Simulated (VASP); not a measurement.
# Te2Au (C2/m) in VASP: a series of runs

Runs on Te2Au. Level: PBEsol. Tasks: single point.

All numbers are computed with VASP 6.6.1; they aren't measurements. Logs are shortened: lines on timing, memory, paths and dates and some standing lists are left out, and cuts for length are marked.

### 1 The cell of the first run

The typed cell holds 3 atoms: a = 4.082 Å, b = 4.082 Å, c = 4.954 Å, α = 90.00°, β = 90.00°, γ = 60.00°.

### 2 Single point, PBEsol (23.82 Å³/atom)

File INCAR:

```
SYSTEM = Te2Au
  PREC = Accurate
  ENCUT = 520
  EDIFF = 1E-7
  ISMEAR = 0
  SIGMA = 0.1
  LREAL = .FALSE.
  LASPH = .TRUE.
  NELM = 60
  ALGO = Normal
  ISIF = 2
  LWAVE = .FALSE.
  LCHARG = .FALSE.
  GGA = PS
  NBANDS = 18
```

File KPOINTS:

```
Automatic mesh
0
G
  12 12 8
  0 0 0
```

File POSCAR:

```
Te2Au
1.0
    3.5348006747     -2.0408000809      0.0010982875
    3.5348006747      2.0408000809      0.0010982875
   -0.0017439590      0.0000000000      4.9535003755
Te Au
2 1
Direct
    0.6665812649      0.6665812649      0.2928582038
    0.3334187351      0.3334187351      0.7071417962
    0.0000000000      0.0000000000      0.0000000000
```

Potentials or basis: VASP PAW PBE potentials, release 64 (Te, Au).

Command:

```bash
$ cat potpaw_PBE.64/Te/POTCAR potpaw_PBE.64/Au/POTCAR > POTCAR
$ mpirun -np 1 vasp_std > vasp.out
```

OUTCAR:

```text
SYSTEM = Te2Au
   PREC = Accurate
   ENCUT = 520
   EDIFF = 1E-7
   ISMEAR = 0
   LREAL = .FALSE.
   LASPH = .TRUE.
   NELM = 60
   ISIF = 2
   GGA = PS

 ion  position               nearest neighbor table
   1  0.667  0.667  0.293-   3 2.77   3 2.77   3 2.77   2 3.12   2 3.13   2 3.13
   2  0.333  0.333  0.707-   3 2.77   3 2.77   3 2.77   1 3.12   1 3.13   1 3.13
   3  0.000  0.000  0.000-   1 2.77   1 2.77   2 2.77   2 2.77   1 2.77   2 2.77

  LATTYP: Found a base centered monoclinic cell.
 ALAT       =     7.0696016906
 B/A-ratio  =     0.5773451377
 C/A-ratio  =     0.7006760634
 COS(beta)  =    -0.0000413589

  Lattice vectors:

 A1 = (   3.5348006747,  -2.0408000809,   0.0010982875)
 A2 = (   3.5348006747,   2.0408000809,   0.0010982875)
 A3 = (  -0.0017439590,   0.0000000000,   4.9535003755)

Analysis of symmetry for initial positions (statically):
=====================================================================
 Subroutine PRICEL returns:
 Original cell was already a primitive cell.

 Routine SETGRP: Setting up the symmetry group for a
 base centered monoclinic supercell.

 Subroutine GETGRP returns: Found  4 space group operations
 (whereof  4 operations were pure point group operations)
 out of a pool of  4 trial point group operations.

The static configuration has the point symmetry C_2h.

Analysis of symmetry for dynamics (positions and initial velocities):
=====================================================================
 Subroutine PRICEL returns:
 Original cell was already a primitive cell.

 Routine SETGRP: Setting up the symmetry group for a
 base centered monoclinic supercell.

 Subroutine GETGRP returns: Found  4 space group operations
 (whereof  4 operations were pure point group operations)
 out of a pool of  4 trial point group operations.

The dynamic configuration has the point symmetry C_2h.

 Subroutine INISYM returns: Found  4 space group operations
 (whereof  4 operations are pure point group operations),
 and found     1 'primitive' translations

----------------------------------------------------------------------------------------

                                     Primitive cell

  volume of cell :      71.4673

  direct lattice vectors                    reciprocal lattice vectors
     3.534800675 -2.040800081  0.001098288     0.141450676 -0.245001950  0.000049800
     3.534800675  2.040800081  0.001098288     0.141450676  0.245001950  0.000049800
    -0.001743959  0.000000000  4.953500375    -0.000062725  0.000000000  0.201877423

  length of vectors
     4.081627370  4.081627370  4.953500682     0.282903255  0.282903255  0.201877433

  position of ions in fractional coordinates (direct lattice)
     0.666581265  0.666581265  0.292858204
     0.333418735  0.333418735  0.707141796
     0.000000000  0.000000000  0.000000000

  ion indices of the primitive-cell ions
   primitive index   ion index
                 1           1
                 2           2
                 3           3

----------------------------------------------------------------------------------------

 KPOINTS: Automatic mesh

Automatic generation of k-mesh.
 Grid dimensions read from file:
 generate k-points for:   12   12    8

 Generating k-lattice:

  Cartesian coordinates                     Fractional coordinates (reciprocal lattice)
     0.011787556 -0.020416829  0.000004150     0.083333333  0.000000000  0.000000000
     0.011787556  0.020416829  0.000004150     0.000000000  0.083333333  0.000000000
    -0.000007841  0.000000000  0.025234678     0.000000000  0.000000000  0.125000000

  Length of vectors
     0.023575271  0.023575271  0.025234679

  Shift w.r.t. Gamma in fractional coordinates (k-lattice)
     0.000000000  0.000000000  0.000000000

 Subroutine IBZKPT returns following result:
 ===========================================

 Found    320 irreducible k-points:

 Following reciprocal coordinates:
            Coordinates               Weight
  0.000000  0.000000  0.000000      1.000000
  0.083333  0.000000  0.000000      4.000000
  0.166667  0.000000 -0.000000      4.000000
  0.250000 -0.000000 -0.000000      4.000000
  0.333333  0.000000  0.000000      4.000000
  0.416667 -0.000000  0.000000      4.000000
[... 16 lines left out ...]
  0.500000  0.166667 -0.000000      4.000000
 -0.416667  0.166667 -0.000000      4.000000
 [... further k-points ...]
   k-points           NKPTS =    320   k-points in BZ     NKDIM =    320   number of bands    NBANDS=     18
   number of dos      NEDOS =    301   number of ions     NIONS =      3
   total plane-waves  NPLWV =  36000
   dimension x,y,z NGX =    30 NGY =   30 NGZ =   40
   dimension x,y,z NGXF=    60 NGYF=   60 NGZF=   80
   ions per type =               2   1
   NGX,Y,Z   is equivalent  to a cutoff of  12.22, 12.22, 13.42 a.u.
   NGXF,Y,Z  is equivalent  to a cutoff of  24.44, 24.44, 26.85 a.u.
 SYSTEM =  Te2Au
   PREC   = accura    normal or accurate (medium, high low for compatibility)
   ISTART =      0    job   : 0-new  1-cont  2-samecut
   ICHARG =      2    charge: 1-file 2-atom 10-const
   ISPIN  =      1    spin polarized calculation?
   LNONCOLLINEAR =      F non collinear calculations
   LSORBIT =      F    spin-orbit coupling
   LASPH  =      T    aspherical Exc in radial PAW
   ENCUT  =  520.0 eV  38.22 Ry    6.18 a.u.   7.59  7.59  9.21*2*pi/ulx,y,z
   NELM   =     60;   NELMIN=  2; NELMDL= -5     # of ELM steps
   EDIFF  = 0.1E-06   stopping-criterion for ELM
   LREAL  =      F    real-space projection
   EDIFFG = 0.1E-05   stopping-criterion for IOM
   NSW    =      0    number of steps for IOM
   IBRION =     -1    ionic relax: 0-MD 1-quasi-New 2-CG
   NFREE  =      0    steps in history (QN), initial steepest desc. (CG)
   ISIF   =      2    stress and relaxation
   ISYM   =      2    0-nonsym 1-usesym 2-fastsym
   POTIM  = 0.5000    time-step for ionic-motion
   TEBEG  =    0.0;   TEEND  =   0.0 temperature during run
   PSTRESS=    0.0 pullay stress
   NELECT =      23.0000    total number of electrons
   NUPDOWN=      -1.0000    fix difference up-down
   EMIN   =  10.00;   EMAX   =-10.00  energy-range for DOS
   EFERMI =   0.00;   METHOD = LEGACY
   ISMEAR =     0;   SIGMA  =   0.10  broadening in eV -4-tet -1-fermi 0-gaus
   EFERMI_NEDOS =   21; number of points for ismear=-14 and -15
   IALGO  =     38    algorithm
   IMIX   =      4    mixing-type and parameters
     AMIX     =   0.40;   BMIX     =  1.00
     AMIX_MAG =   1.60;   BMIX_MAG =  1.00
  volume/ion in A,a.u.               =      23.82       160.76
  Fermi-wavevector in a.u.,A,eV,Ry     =   1.121885  2.120055 17.124637  1.258625
  Thomas-Fermi vector in A             =   2.258541
   LORBIT       =      0    0 simple, 1 ext, 2 COOP (PROOUT), +10 PAW based schemes
   GGA     = PS    functional components
   LHFCALC =     F    Hartree Fock is set to
   AEXX    =    0.0000 exact exchange contribution
   IVDW    =     0    specifies the selected vdW correction
   LEPSILON=     F    determine dielectric tensor
   LRPA    =     F    only Hartree local field effects (RPA)
 non-spin polarized calculation
 Gauss-broadening in eV      SIGMA  =   0.10
  energy-cutoff  :      520.00
  volume of cell :       71.47
 maximum number of plane-waves:      1950
   NGX = 15   NGY = 15   NGZ = 19

 number of electron      22.9999998 magnetization

 Free energy of the ion-electron system (eV)
  ---------------------------------------------------
  ext. energy  EPLUGINS =         0.00000000
  ---------------------------------------------------
  free energy    TOTEN  =       -11.21282636 eV

  energy without entropy =      -11.20721578  energy(sigma->0) =      -11.21002107

 E-fermi :   8.8556     XC(G=0): -10.8697

 val. band max:        8.8444621712   @ k =   0.0000   0.0000   0.2500
 cond. band min:       8.8651598724   @ k =   0.5000   0.2500  -0.0000
 fundamental gap:      0.0206977012
 Fermi energy:         8.8555682323

 k-point     1 :       0.0000    0.0000    0.0000
  band No.  band energies     occupation
      1      -5.3793      2.00000
      2      -1.2845      2.00000
      3       1.8589      2.00000
      4       2.6214      2.00000
      5       2.6222      2.00000
      6       3.9134      2.00000
[... 10 lines left out ...]
     17      14.6907      0.00000
     18      17.6542      0.00000

 k-point     2 :       0.0833    0.0000    0.0000
  band No.  band energies     occupation
      1      -5.3063      2.00000
      2      -1.3527      2.00000
      3       1.9411      2.00000
      4       2.6546      2.00000
      5       2.7213      2.00000
      6       3.8867      2.00000
[... 10 lines left out ...]
     17      14.7726      0.00000
     18      16.7987      0.00000

 k-point     3 :       0.1667    0.0000   -0.0000
  band No.  band energies     occupation
      1      -5.0912      2.00000
      2      -1.5390      2.00000
      3       2.1763      2.00000
      4       2.7463      2.00000
      5       2.9822      2.00000
      6       3.7931      2.00000
[... 10 lines left out ...]
     17      14.9515      0.00000
     18      15.9001      0.00000

 k-point     4 :       0.2500   -0.0000   -0.0000
  band No.  band energies     occupation
      1      -4.7466      2.00000
      2      -1.8102      2.00000
      3       2.5323      2.00000
      4       2.8758      2.00000
      5       3.1678      2.00000
      6       3.6254      2.00000
[... 10 lines left out ...]
     17      15.1802      0.00000
     18      15.3863      0.00000

 k-point     5 :       0.3333    0.0000    0.0000
  band No.  band energies     occupation
      1      -4.2992      2.00000
      2      -2.1480      2.00000
      3       2.6457      2.00000
      4       2.9517      2.00000
      5       3.0018      2.00000
      6       3.7920      2.00000
[... 10 lines left out ...]
     17      14.7673      0.00000
     18      16.0191      0.00000

 k-point     6 :       0.4167   -0.0000    0.0000
  band No.  band energies     occupation
      1      -3.8066      2.00000
      2      -2.5386      2.00000
      3       2.1067      2.00000
      4       3.0802      2.00000
      5       3.2549      2.00000
      6       4.0416      2.00000
[... 10 lines left out ...]
     17      14.3455      0.00000
     18      17.3553      0.00000

 k-point     7 :       0.5000   -0.0000   -0.0000
  band No.  band energies     occupation
      1      -3.4924      2.00000
      2      -2.8112      2.00000
      3       1.9024      2.00000
      4       3.1036      2.00000
      5       3.3457      2.00000
      6       4.1446      2.00000
[... 10 lines left out ...]
     17      14.2519      0.00000
     18      18.6010      0.00000

 k-point     8 :       0.0833    0.0833    0.0000
  band No.  band energies     occupation
      1      -5.3063      2.00000
      2      -1.3527      2.00000
      3       1.9411      2.00000
      4       2.6539      2.00000
      5       2.7218      2.00000
      6       3.8870      2.00000
[... 10 lines left out ...]
     17      14.7767      0.00000
     18      16.8014      0.00000
[... 229 lines left out ...]
     17      14.9548      0.00000
     18      15.9025      0.00000

 k-point    20 :       0.2500    0.1667   -0.0000
  band No.  band energies     occupation
      1      -4.8821      2.00000
      2      -1.7022      2.00000
      3       2.3733      2.00000
      4       2.8537      2.00000
      5       3.1602      2.00000
      6       3.7131      2.00000
[... 10 lines left out ...]
     17      15.2455      0.00000
     18      15.7891      0.00000

 k-point    21 :       0.3333    0.1667   -0.0000
  band No.  band energies     occupation
      1      -4.5490      2.00000
      2      -1.9362      2.00000
      3       2.5872      2.00000
      4       3.0777      2.00000
      5       3.2678      2.00000
      6       3.4214      2.00000
[... 10 lines left out ...]
     17      16.1435      0.00000
     18      16.4208      0.00000

 k-point    22 :       0.4167    0.1667    0.0000
  band No.  band energies     occupation
      1      -4.1204      2.00000
      2      -2.2222      2.00000
      3       2.7166      2.00000
      4       2.7477      2.00000
      5       3.2876      2.00000
      6       3.3560      2.00000
[... 10 lines left out ...]
     17      16.1572      0.00000
     18      16.7438      0.00000

 k-point    23 :       0.5000    0.1667   -0.0000
  band No.  band energies     occupation
      1      -3.6549      2.00000
      2      -2.5530      2.00000
      3       2.1348      2.00000
      4       2.8301      2.00000
      5       3.2747      2.00000
      6       3.4946      2.00000
[... 10 lines left out ...]
     17      16.2376      0.00000
     18      16.8976      0.00000

 k-point    24 :      -0.4167    0.1667   -0.0000
  band No.  band energies     occupation
      1      -3.3586      2.00000
      2      -2.7927      2.00000
      3       1.9137      2.00000
      4       2.8570      2.00000
      5       3.2697      2.00000
      6       3.5130      2.00000
[... 10 lines left out ...]
     17      16.3820      0.00000
     18      17.4098      0.00000

 [... further k-points ...]

------------------------ aborting loop because EDIFF is reached ----------------------------------------

  FORCE on cell =-STRESS in cart. coord.  units (eV):
  Direction    XX          YY          ZZ          XY          YZ          ZX
  --------------------------------------------------------------------------------------
  -------------------------------------------------------------------------------------
  Total        2.5551434      2.5590769      2.5562235      0.0000000      0.0000000      0.0023499
  in kB       57.2820072     57.3701905     57.3062220      0.0000000      0.0000000      0.0526800
  external PRESSURE =      57.3194732 kB  Pullay stress =       0.0000000 kB

 VOLUME and BASIS-vectors are now :
 -----------------------------------------------------------------------------
  energy-cutoff  :      520.00
  volume of cell :       71.47
      direct lattice vectors                 reciprocal lattice vectors
     3.534800675 -2.040800081  0.001098288     0.141450676 -0.245001950  0.000049800
     3.534800675  2.040800081  0.001098288     0.141450676  0.245001950  0.000049800
    -0.001743959  0.000000000  4.953500375    -0.000062725  0.000000000  0.201877423

 POSITION                                       TOTAL-FORCE (eV/Angst)
 -----------------------------------------------------------------------------------
      4.71195      0.00000      1.45214         0.001323      0.000000     -0.007521
      2.35590      0.00000      3.50356        -0.001323      0.000000      0.007521
      0.00000      0.00000      0.00000         0.000000      0.000000      0.000000
 -----------------------------------------------------------------------------------
    total drift:                               -0.000000      0.000000     -0.000000

  FREE ENERGIE OF THE ION-ELECTRON SYSTEM (eV)
  ---------------------------------------------------
  free  energy   TOTEN  =       -11.2128263639 eV

  energy  without entropy=      -11.2072157770  energy(sigma->0) =      -11.21002107
```

Wall time 7.9 min (1 thread of Intel Xeon 8259CL, shared host); peak memory 0.51 GiB.

Results:

```
Free energy            : -11.2128 eV
Pressure               : 5.7 GPa
Largest force          : 0.008 eV/Å
Band gap on the k mesh : zero (an odd number of electrons rules out a gap without spin polarisation)
```

Forces on the atoms (eV/Å):
```
Te   0.001  0.000 -0.008
Te  -0.001  0.000  0.008
Au   0.000  0.000  0.000
```

Levels at points of the mesh, in eV from the Fermi level:
| k point | band 7 | band 8 | band 9 | band 10 | band 11 | band 12 | band 13 | band 14 | band 15 | band 16 |
| --- | --- | --- | --- | --- | --- | --- | --- | --- | --- | --- |
| (0.00, 0.00, 0.00) | -4.94 | -3.93 | -0.49 | -0.48 | -0.48 | -0.47 | 0.97 | 3.18 | 3.28 | 5.83 |
| (0.50, 0.00, 0.00) | -4.62 | -3.95 | -3.88 | -3.82 | -2.77 | -1.07 | 2.27 | 3.66 | 4.64 | 5.30 |
| (0.50, 0.50, 0.00) | -4.62 | -3.95 | -3.88 | -3.82 | -2.77 | -1.07 | 2.27 | 3.66 | 4.64 | 5.30 |
| (0.00, 0.00, 0.50) | -4.98 | -2.19 | -1.99 | -1.81 | -1.81 | 1.53 | 1.53 | 3.99 | 4.57 | 4.57 |
| (0.50, 0.00, 0.50) | -4.73 | -4.67 | -4.43 | -1.82 | -1.13 | -0.81 | 0.51 | 4.43 | 4.71 | 6.70 |
| (0.50, 0.50, 0.50) | -4.73 | -4.67 | -4.43 | -1.82 | -1.13 | -0.80 | 0.51 | 4.43 | 4.71 | 6.70 |

Caveat: the cell stands under pressure; the PAW data sets were made with another functional, which shifts forces and pressure a little; spin-orbit coupling is left out, which moves the levels of the heavy elements; an odd number of electrons without spin polarisation forces a metal; a magnetic or distorted state may lie lower.

(Continued in part 2 of 2.)

The gap in the log of VASP goes by the Fermi energy; the results here count the filled bands.